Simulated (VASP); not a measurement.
# SrTl (P4/mmm) in VASP: further runs

SrTl is run at these levels: r2SCAN; tasks: single point.

All numbers are computed with VASP 6.6.1; they aren't measurements. Logs are shortened: lines on timing, memory, paths and dates and some standing lists are left out, and cuts for length are marked.

## (1) The cell of the first run

It takes space group P4/mmm (No. 123, tetragonal). The conventional cell has a = 3.830 Å, b = 3.830 Å, c = 4.032 Å, α = 90.00°, β = 90.00°, γ = 90.00°. Within 4.4 Å of Sr (site symmetry 4/mmm) lie 8 Tl at 3.38 Å and 6 Sr at 3.83 to 4.03 Å. Within 4.4 Å of Tl (site symmetry 4/mmm) lie 8 Sr at 3.38 Å and 6 Tl at 3.83 to 4.03 Å.

## (2) Single point, r2SCAN (strain -0.050 along x and y, +0.000 along z)

POSCAR reads:

```
SrTl
1.0
    3.8304000000      0.0000000000      0.0000000000
    0.0000000000      3.8304000000      0.0000000000
    0.0000000000      0.0000000000      4.0320000000
Sr Tl
1 1
Direct
    0.0000000000      0.0000000000      0.0000000000
    0.5000000000      0.5000000000      0.5000000000
```

INCAR.step1 reads:

```
SYSTEM = SrTl
PREC = Accurate
ENCUT = 520
ISMEAR = 0
SIGMA = 0.15
LREAL = .False.
LASPH = .True.
NELM = 80
NBANDS = 18
GGA = PE
ALGO = Normal
EDIFF = 1E-4
LWAVE = .True.
LCHARG = .False.
```

INCAR.step2 reads:

```
SYSTEM = SrTl
PREC = Accurate
ENCUT = 520
EDIFF = 1E-6
ISMEAR = 0
SIGMA = 0.15
LREAL = .False.
LASPH = .True.
NELM = 80
ALGO = Normal
ISIF = 2
LWAVE = .False.
LCHARG = .True.
METAGGA = R2SCAN
LMIXTAU = .True.
LELF = .True.
LVHAR = .True.
NBANDS = 18
ISTART = 1
```

KPOINTS reads:

```
Automatic mesh
0
Gamma
  12 12 12
  0 0 0
```

Potentials or basis: VASP PAW PBE potentials, release 64 (Sr_sv, Tl_d).

Run with:

```bash
cat potpaw_PBE.64/Sr_sv/POTCAR potpaw_PBE.64/Tl_d/POTCAR > POTCAR
cp INCAR.step1 INCAR
mpirun -np 1 vasp_std > vasp.out
cp INCAR.step2 INCAR
mpirun -np 1 vasp_std > vasp.out
```

OUTCAR:

```text
SYSTEM = SrTl
   PREC = Accurate
   ENCUT = 520
   EDIFF = 1E-6
   ISMEAR = 0
   LREAL = .False.
   LASPH = .True.
   NELM = 80
   ISIF = 2
   METAGGA = R2SCAN
   ISTART = 1

 ion  position               nearest neighbor table
   1  0.000  0.000  0.000-   2 3.38   2 3.38   2 3.38   2 3.38   2 3.38   2 3.38   2 3.38   2 3.38

   2  0.500  0.500  0.500-   1 3.38   1 3.38   1 3.38   1 3.38   1 3.38   1 3.38   1 3.38   1 3.38

  LATTYP: Found a simple tetragonal cell.
 ALAT       =     3.8304000000
 C/A-ratio  =     1.0526315789

  Lattice vectors:

 A1 = (   3.8304000000,   0.0000000000,   0.0000000000)
 A2 = (   0.0000000000,   3.8304000000,   0.0000000000)
 A3 = (   0.0000000000,   0.0000000000,   4.0320000000)

Analysis of symmetry for initial positions (statically):
=====================================================================
 Subroutine PRICEL returns:
 Original cell was already a primitive cell.

 Routine SETGRP: Setting up the symmetry group for a
 simple tetragonal supercell.

 Subroutine GETGRP returns: Found 16 space group operations
 (whereof 16 operations were pure point group operations)
 out of a pool of 16 trial point group operations.

The static configuration has the point symmetry D_4h.

Analysis of symmetry for dynamics (positions and initial velocities):
=====================================================================
 Subroutine PRICEL returns:
 Original cell was already a primitive cell.

 Routine SETGRP: Setting up the symmetry group for a
 simple tetragonal supercell.

 Subroutine GETGRP returns: Found 16 space group operations
 (whereof 16 operations were pure point group operations)
 out of a pool of 16 trial point group operations.

The dynamic configuration has the point symmetry D_4h.

 Subroutine INISYM returns: Found 16 space group operations
 (whereof 16 operations are pure point group operations),
 and found     1 'primitive' translations

----------------------------------------------------------------------------------------

                                     Primitive cell

  volume of cell :      59.1574

  direct lattice vectors                    reciprocal lattice vectors
     3.830400000  0.000000000  0.000000000     0.261069340  0.000000000  0.000000000
     0.000000000  3.830400000  0.000000000     0.000000000  0.261069340  0.000000000
     0.000000000  0.000000000  4.032000000     0.000000000  0.000000000  0.248015873

  length of vectors
     3.830400000  3.830400000  4.032000000     0.261069340  0.261069340  0.248015873

  position of ions in fractional coordinates (direct lattice)
     0.000000000  0.000000000  0.000000000
     0.500000000  0.500000000  0.500000000

  ion indices of the primitive-cell ions
   primitive index   ion index
                 1           1
                 2           2

----------------------------------------------------------------------------------------

 KPOINTS: Automatic mesh

Automatic generation of k-mesh.
 Grid dimensions read from file:
 generate k-points for:   12   12   12

 Generating k-lattice:

  Cartesian coordinates                     Fractional coordinates (reciprocal lattice)
     0.021755778  0.000000000  0.000000000     0.083333333  0.000000000  0.000000000
     0.000000000  0.021755778  0.000000000     0.000000000  0.083333333  0.000000000
     0.000000000  0.000000000  0.020667989     0.000000000  0.000000000  0.083333333

  Length of vectors
     0.021755778  0.021755778  0.020667989

  Shift w.r.t. Gamma in fractional coordinates (k-lattice)
     0.000000000  0.000000000  0.000000000

 Subroutine IBZKPT returns following result:
 ===========================================

 Found    196 irreducible k-points:

 Following reciprocal coordinates:
            Coordinates               Weight
  0.000000  0.000000  0.000000      1.000000
  0.083333  0.000000  0.000000      4.000000
  0.166667  0.000000  0.000000      4.000000
  0.250000  0.000000  0.000000      4.000000
  0.333333  0.000000  0.000000      4.000000
  0.416667  0.000000  0.000000      4.000000
[... 16 lines left out ...]
  0.333333  0.333333  0.000000      4.000000
  0.416667  0.333333  0.000000      8.000000
 [... further k-points ...]
   k-points           NKPTS =    196   k-points in BZ     NKDIM =    196   number of bands    NBANDS=     18
   number of dos      NEDOS =    301   number of ions     NIONS =      2
   total plane-waves  NPLWV =  23520
   dimension x,y,z NGX =    28 NGY =   28 NGZ =   30
   dimension x,y,z NGXF=    56 NGYF=   56 NGZF=   60
   ions per type =               1   1
   NGX,Y,Z   is equivalent  to a cutoff of  12.15, 12.15, 12.37 a.u.
   NGXF,Y,Z  is equivalent  to a cutoff of  24.30, 24.30, 24.74 a.u.
 SYSTEM =  SrTl
   PREC   = accura    normal or accurate (medium, high low for compatibility)
   ISTART =      1    job   : 0-new  1-cont  2-samecut
   ICHARG =      0    charge: 1-file 2-atom 10-const
   ISPIN  =      1    spin polarized calculation?
   LNONCOLLINEAR =      F non collinear calculations
   LSORBIT =      F    spin-orbit coupling
   LASPH  =      T    aspherical Exc in radial PAW
   ENCUT  =  520.0 eV  38.22 Ry    6.18 a.u.   7.12  7.12  7.50*2*pi/ulx,y,z
   NELM   =     80;   NELMIN=  2; NELMDL=  0     # of ELM steps
   EDIFF  = 0.1E-05   stopping-criterion for ELM
   LREAL  =      F    real-space projection
   EDIFFG = 0.1E-04   stopping-criterion for IOM
   NSW    =      0    number of steps for IOM
   IBRION =     -1    ionic relax: 0-MD 1-quasi-New 2-CG
   NFREE  =      0    steps in history (QN), initial steepest desc. (CG)
   ISIF   =      2    stress and relaxation
   ISYM   =      2    0-nonsym 1-usesym 2-fastsym
   POTIM  = 0.5000    time-step for ionic-motion
   TEBEG  =    0.0;   TEEND  =   0.0 temperature during run
   PSTRESS=    0.0 pullay stress
   NELECT =      23.0000    total number of electrons
   NUPDOWN=      -1.0000    fix difference up-down
   EMIN   =  10.00;   EMAX   =-10.00  energy-range for DOS
   EFERMI =   0.00;   METHOD = LEGACY
   ISMEAR =     0;   SIGMA  =   0.15  broadening in eV -4-tet -1-fermi 0-gaus
   EFERMI_NEDOS =   21; number of points for ismear=-14 and -15
   IALGO  =     38    algorithm
   IMIX   =      4    mixing-type and parameters
     AMIX     =   0.40;   BMIX     =  1.00
     AMIX_MAG =   1.60;   BMIX_MAG =  1.00
  volume/ion in A,a.u.               =      29.58       199.61
  Fermi-wavevector in a.u.,A,eV,Ry     =   1.194853  2.257945 19.424683  1.427674
  Thomas-Fermi vector in A             =   2.330833
   LORBIT       =      0    0 simple, 1 ext, 2 COOP (PROOUT), +10 PAW based schemes
   METAGGA = R2SCAN    functional components
   LHFCALC =     F    Hartree Fock is set to
   AEXX    =    0.0000 exact exchange contribution
   IVDW    =     0    specifies the selected vdW correction
   LEPSILON=     F    determine dielectric tensor
   LRPA    =     F    only Hartree local field effects (RPA)
 non-spin polarized calculation
 Gauss-broadening in eV      SIGMA  =   0.15
  energy-cutoff  :      520.00
  volume of cell :       59.16
 maximum number of plane-waves:      1608
   NGX = 15   NGY = 15   NGZ = 15

 number of electron      22.9999995 magnetization

 Free energy of the ion-electron system (eV)
  ---------------------------------------------------
  ext. energy  EPLUGINS =         0.00000000
  ---------------------------------------------------
  free energy    TOTEN  =       -69.19857559 eV

  energy without entropy =      -69.18598444  energy(sigma->0) =      -69.19228001

 E-fermi :   5.2107     XC(G=0): -10.3939

 val. band max:        5.2078554663   @ k =   0.5000   0.2500   0.1667
 cond. band min:       5.2119161459   @ k =   0.4167   0.2500   0.1667
 fundamental gap:      0.0040606796
 Fermi energy:         5.2107139852

 k-point     1 :       0.0000    0.0000    0.0000
  band No.  band energies     occupation
      1     -31.8801      2.00000
      2     -13.2436      2.00000
      3     -13.2013      2.00000
      4     -13.2013      2.00000
      5      -6.9224      2.00000
      6      -6.8880      2.00000
[... 10 lines left out ...]
     17      10.9388      0.00000
     18      11.2211      0.00000

 k-point     2 :       0.0833    0.0000    0.0000
  band No.  band energies     occupation
      1     -31.8786      2.00000
      2     -13.2421      2.00000
      3     -13.2274      2.00000
      4     -13.1998      2.00000
      5      -6.9107      2.00000
      6      -6.8799      2.00000
[... 10 lines left out ...]
     17      11.1052      0.00000
     18      11.4088      0.00000

 k-point     3 :       0.1667    0.0000    0.0000
  band No.  band energies     occupation
      1     -31.8746      2.00000
      2     -13.2975      2.00000
      3     -13.2381      2.00000
      4     -13.1957      2.00000
      5      -6.8950      2.00000
      6      -6.8415      2.00000
[... 10 lines left out ...]
     17      11.5463      0.00000
     18      11.8842      0.00000

 k-point     4 :       0.2500    0.0000    0.0000
  band No.  band energies     occupation
      1     -31.8691      2.00000
      2     -13.3911      2.00000
      3     -13.2327      2.00000
      4     -13.1902      2.00000
      5      -6.8850      2.00000
      6      -6.7780      2.00000
[... 375 lines left out ...]
      4     -13.1973      2.00000
      5      -6.8183      2.00000
      6      -6.7907      2.00000
[... 10 lines left out ...]
     17      11.7250      0.00000
     18      12.8245      0.00000

 k-point    23 :       0.3333    0.3333    0.0000
  band No.  band energies     occupation
      1     -31.8480      2.00000
      2     -13.4401      2.00000
      3     -13.4154      2.00000
      4     -13.1956      2.00000
      5      -6.8264      2.00000
      6      -6.7897      2.00000
[... 10 lines left out ...]
     17      11.1772      0.00000
     18      12.5641      0.00000

 k-point    24 :       0.4167    0.3333    0.0000
  band No.  band energies     occupation
      1     -31.8442      2.00000
      2     -13.4856      2.00000
      3     -13.4136      2.00000
      4     -13.1878      2.00000
      5      -6.8491      2.00000
      6      -6.7972      2.00000
[... 10 lines left out ...]
     17      11.5845      0.00000
     18      12.0177      0.00000

 [... further k-points ...]

------------------------ aborting loop because EDIFF is reached ----------------------------------------

  FORCE on cell =-STRESS in cart. coord.  units (eV):
  Direction    XX          YY          ZZ          XY          YZ          ZX
  --------------------------------------------------------------------------------------
  -------------------------------------------------------------------------------------
  Total        2.0441277      2.0441277      1.5999949      0.0000000      0.0000000      0.0000000
  in kB       55.3617528     55.3617528     43.3331627      0.0000000      0.0000000      0.0000000
  external PRESSURE =      51.3522228 kB  Pullay stress =       0.0000000 kB

 VOLUME and BASIS-vectors are now :
 -----------------------------------------------------------------------------
  energy-cutoff  :      520.00
  volume of cell :       59.16
      direct lattice vectors                 reciprocal lattice vectors
     3.830400000  0.000000000  0.000000000     0.261069340  0.000000000  0.000000000
     0.000000000  3.830400000  0.000000000     0.000000000  0.261069340  0.000000000
     0.000000000  0.000000000  4.032000000     0.000000000  0.000000000  0.248015873

 POSITION                                       TOTAL-FORCE (eV/Angst)
 -----------------------------------------------------------------------------------
      0.00000      0.00000      0.00000         0.000000      0.000000      0.000000
      1.91520      1.91520      2.01600         0.000000      0.000000      0.000000
 -----------------------------------------------------------------------------------
    total drift:                                0.000000      0.000000      0.000000

  FREE ENERGIE OF THE ION-ELECTRON SYSTEM (eV)
  ---------------------------------------------------
  free  energy   TOTEN  =       -69.1985755864 eV

  energy  without entropy=      -69.1859844384  energy(sigma->0) =      -69.19228001
```

It took 15 min on 1 thread of Intel Xeon 8259CL, shared host; peak memory 0.35 GiB.

Results:

| Item | Value |
| --- | --- |
| Free energy | -69.1986 eV |
| Pressure | 5.1 GPa |
| Band gap on the k mesh | zero (an odd number of electrons rules out a gap without spin polarisation) |

Levels at points of the mesh, in eV from the Fermi level:
```csv
k point,band 7,band 8,band 9,band 10,band 11,band 12,band 13,band 14,band 15,band 16
"(0.00, 0.00, 0.00)",-11.93,-11.93,-11.90,-8.74,1.39,1.51,2.71,3.62,3.62,5.73
"(0.50, 0.00, 0.00)",-11.95,-11.91,-11.86,-6.77,-3.25,1.29,1.91,2.09,5.70,7.06
"(0.50, 0.50, 0.00)",-12.02,-11.97,-11.72,-6.24,-0.90,-0.90,1.65,3.99,3.99,4.92
"(0.00, 0.00, 0.50)",-11.94,-11.91,-11.89,-7.07,-3.33,1.79,2.00,2.00,5.94,6.18
"(0.50, 0.00, 0.50)",-11.99,-11.98,-11.75,-6.53,-1.14,-0.90,1.40,4.29,4.54,5.67
"(0.50, 0.50, 0.50)",-11.99,-11.75,-11.71,-4.76,-1.86,-1.86,-1.85,5.33,5.49,5.49
```

Caveat: the cell differs from its parent crystal (strain -0.050 along x and y, +0.000 along z); the cell stands under pressure; the PAW data sets were made with another functional, which shifts forces and pressure a little; spin-orbit coupling is left out, which moves the levels of the heavy elements.

## (3) Single point, r2SCAN (strain -0.025 along x and y, -0.050 along z)

POSCAR reads:

```
SrTl
1.0
    3.9312000000      0.0000000000      0.0000000000
    0.0000000000      3.9312000000      0.0000000000
    0.0000000000      0.0000000000      3.8304000000
Sr Tl
1 1
Direct
    0.0000000000      0.0000000000      0.0000000000
    0.5000000000      0.5000000000      0.5000000000
```

INCAR.step1 reads:

```
PREC     = Accurate       # precision mode
ENCUT    = 520            # plane-wave cutoff, eV
ISMEAR   = 0              # smearing method
SIGMA    = 0.15           # smearing width, eV
LREAL    = F              # projectors in reciprocal space
LASPH    = T              # aspherical terms in the spheres
NELM     = 100            # most SCF steps
NBANDS   = 18             # bands
GGA      = PE             # functional
ALGO     = Normal         # electronic algorithm
EDIFF    = 1E-4           # SCF threshold, eV
LWAVE    = T              # write WAVECAR
LCHARG   = F              # write CHGCAR
```

INCAR.step2 reads:

```
PREC     = Accurate       # precision mode
ENCUT    = 520            # plane-wave cutoff, eV
EDIFF    = 1E-6           # SCF threshold, eV
ISMEAR   = 0              # smearing method
SIGMA    = 0.15           # smearing width, eV
LREAL    = F              # projectors in reciprocal space
LASPH    = T              # aspherical terms in the spheres
NELM     = 100            # most SCF steps
ALGO     = Normal         # electronic algorithm
ISIF     = 2              # what is computed and relaxed
LWAVE    = F              # write WAVECAR
LCHARG   = T              # write CHGCAR
METAGGA  = R2SCAN         # meta-GGA
LMIXTAU  = T            
LELF     = T              # ELF
LVHAR    = T            
NBANDS   = 18             # bands
ISTART   = 1
```

KPOINTS reads:

```
Automatic mesh
0
Gamma
  12 12 12
```

Potentials or basis: VASP PAW PBE potentials, release 64 (Sr_sv, Tl_d).

Run with:

```bash
cat potpaw_PBE.64/Sr_sv/POTCAR potpaw_PBE.64/Tl_d/POTCAR > POTCAR
cp INCAR.step1 INCAR
mpirun -np 1 vasp_std > vasp.out
cp INCAR.step2 INCAR
mpirun -np 1 vasp_std > vasp.out
```

It took 17 min on 1 thread of Intel Xeon 8259CL, shared host; peak memory 0.34 GiB.

It converged, with:

```yaml
Free_energy: -69.2059 eV
Pressure: 5.1 GPa
Band_gap_on_the_k_mesh: zero (an odd number of electrons rules out a gap without spin polarisation)
```

Stress tensor (GPa, compression positive):
```
4.83 0.00 0.00
0.00 4.83 0.00
0.00 0.00 5.56
```

Levels at points of the mesh, in eV from the Fermi level:
| k point | band 10 | band 11 | band 12 | band 13 | band 14 | band 15 |
| --- | --- | --- | --- | --- | --- | --- |
| (0.00, 0.00, 0.00) | -8.74 | 1.44 | 1.48 | 3.15 | 3.15 | 3.62 |
| (0.50, 0.00, 0.00) | -6.93 | -3.29 | 1.63 | 1.85 | 2.04 | 5.81 |
| (0.50, 0.50, 0.00) | -6.55 | -1.03 | -1.03 | 1.39 | 4.41 | 4.41 |
| (0.00, 0.00, 0.50) | -6.77 | -3.25 | 1.68 | 1.68 | 1.92 | 5.68 |
| (0.50, 0.00, 0.50) | -6.39 | -1.03 | -0.90 | 1.52 | 4.12 | 4.26 |
| (0.50, 0.50, 0.50) | -4.78 | -1.87 | -1.86 | -1.86 | 5.39 | 5.39 |

Caveat: the cell differs from its parent crystal (strain -0.025 along x and y, -0.050 along z); the cell stands under pressure; the PAW data sets were made with another functional, which shifts forces and pressure a little; spin-orbit coupling is left out, which moves the levels of the heavy elements.

(Part 1 of 2 ends here.)

The gap in the log of VASP goes by the Fermi energy; the results here count the filled bands.